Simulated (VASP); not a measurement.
Energy against volume of EuO (rock salt). Level of theory: PBE GGA with D3 dispersion (Becke-Johnson damping), VASP's PBE PAW potentials (set 64) (plane waves; VASP 6.6.1).

The 4f electrons are frozen in the core of the lanthanide potential, so 4f levels, which can set the real gap, and their magnetism are missing.

```json
[
 {"V (Å³/atom)": "14.083", "E (eV/atom)": "-6.88663"},
 {"V (Å³/atom)": "14.533", "E (eV/atom)": "-6.90440"},
 {"V (Å³/atom)": "14.982", "E (eV/atom)": "-6.91017"},
 {"V (Å³/atom)": "15.431", "E (eV/atom)": "-6.90578"},
 {"V (Å³/atom)": "15.881", "E (eV/atom)": "-6.89286"}
]
```

### Question
Fit a third-order Birch-Murnaghan equation of state.

### Answer

```json
{
 "volume_per_atom": "15.00 Å³/atom",
 "bulk_modulus": "119 GPa",
 "pressure_derivative_of_the_bulk_modulus": "4.69",
 "lattice_constant_a": "4.932 Å"
}
```

Measured: a 5.127 Å at 10 K (computed value off by -3.8 %), as given by Steeneken et al., (2012), arXiv:1203.6771. The calculation is for a static lattice, while the measured a holds thermal and zero-point effects, which are part of the difference.

The compound is EuO in the rock salt structure. It was relaxed first, which changed the volume by -12 %.
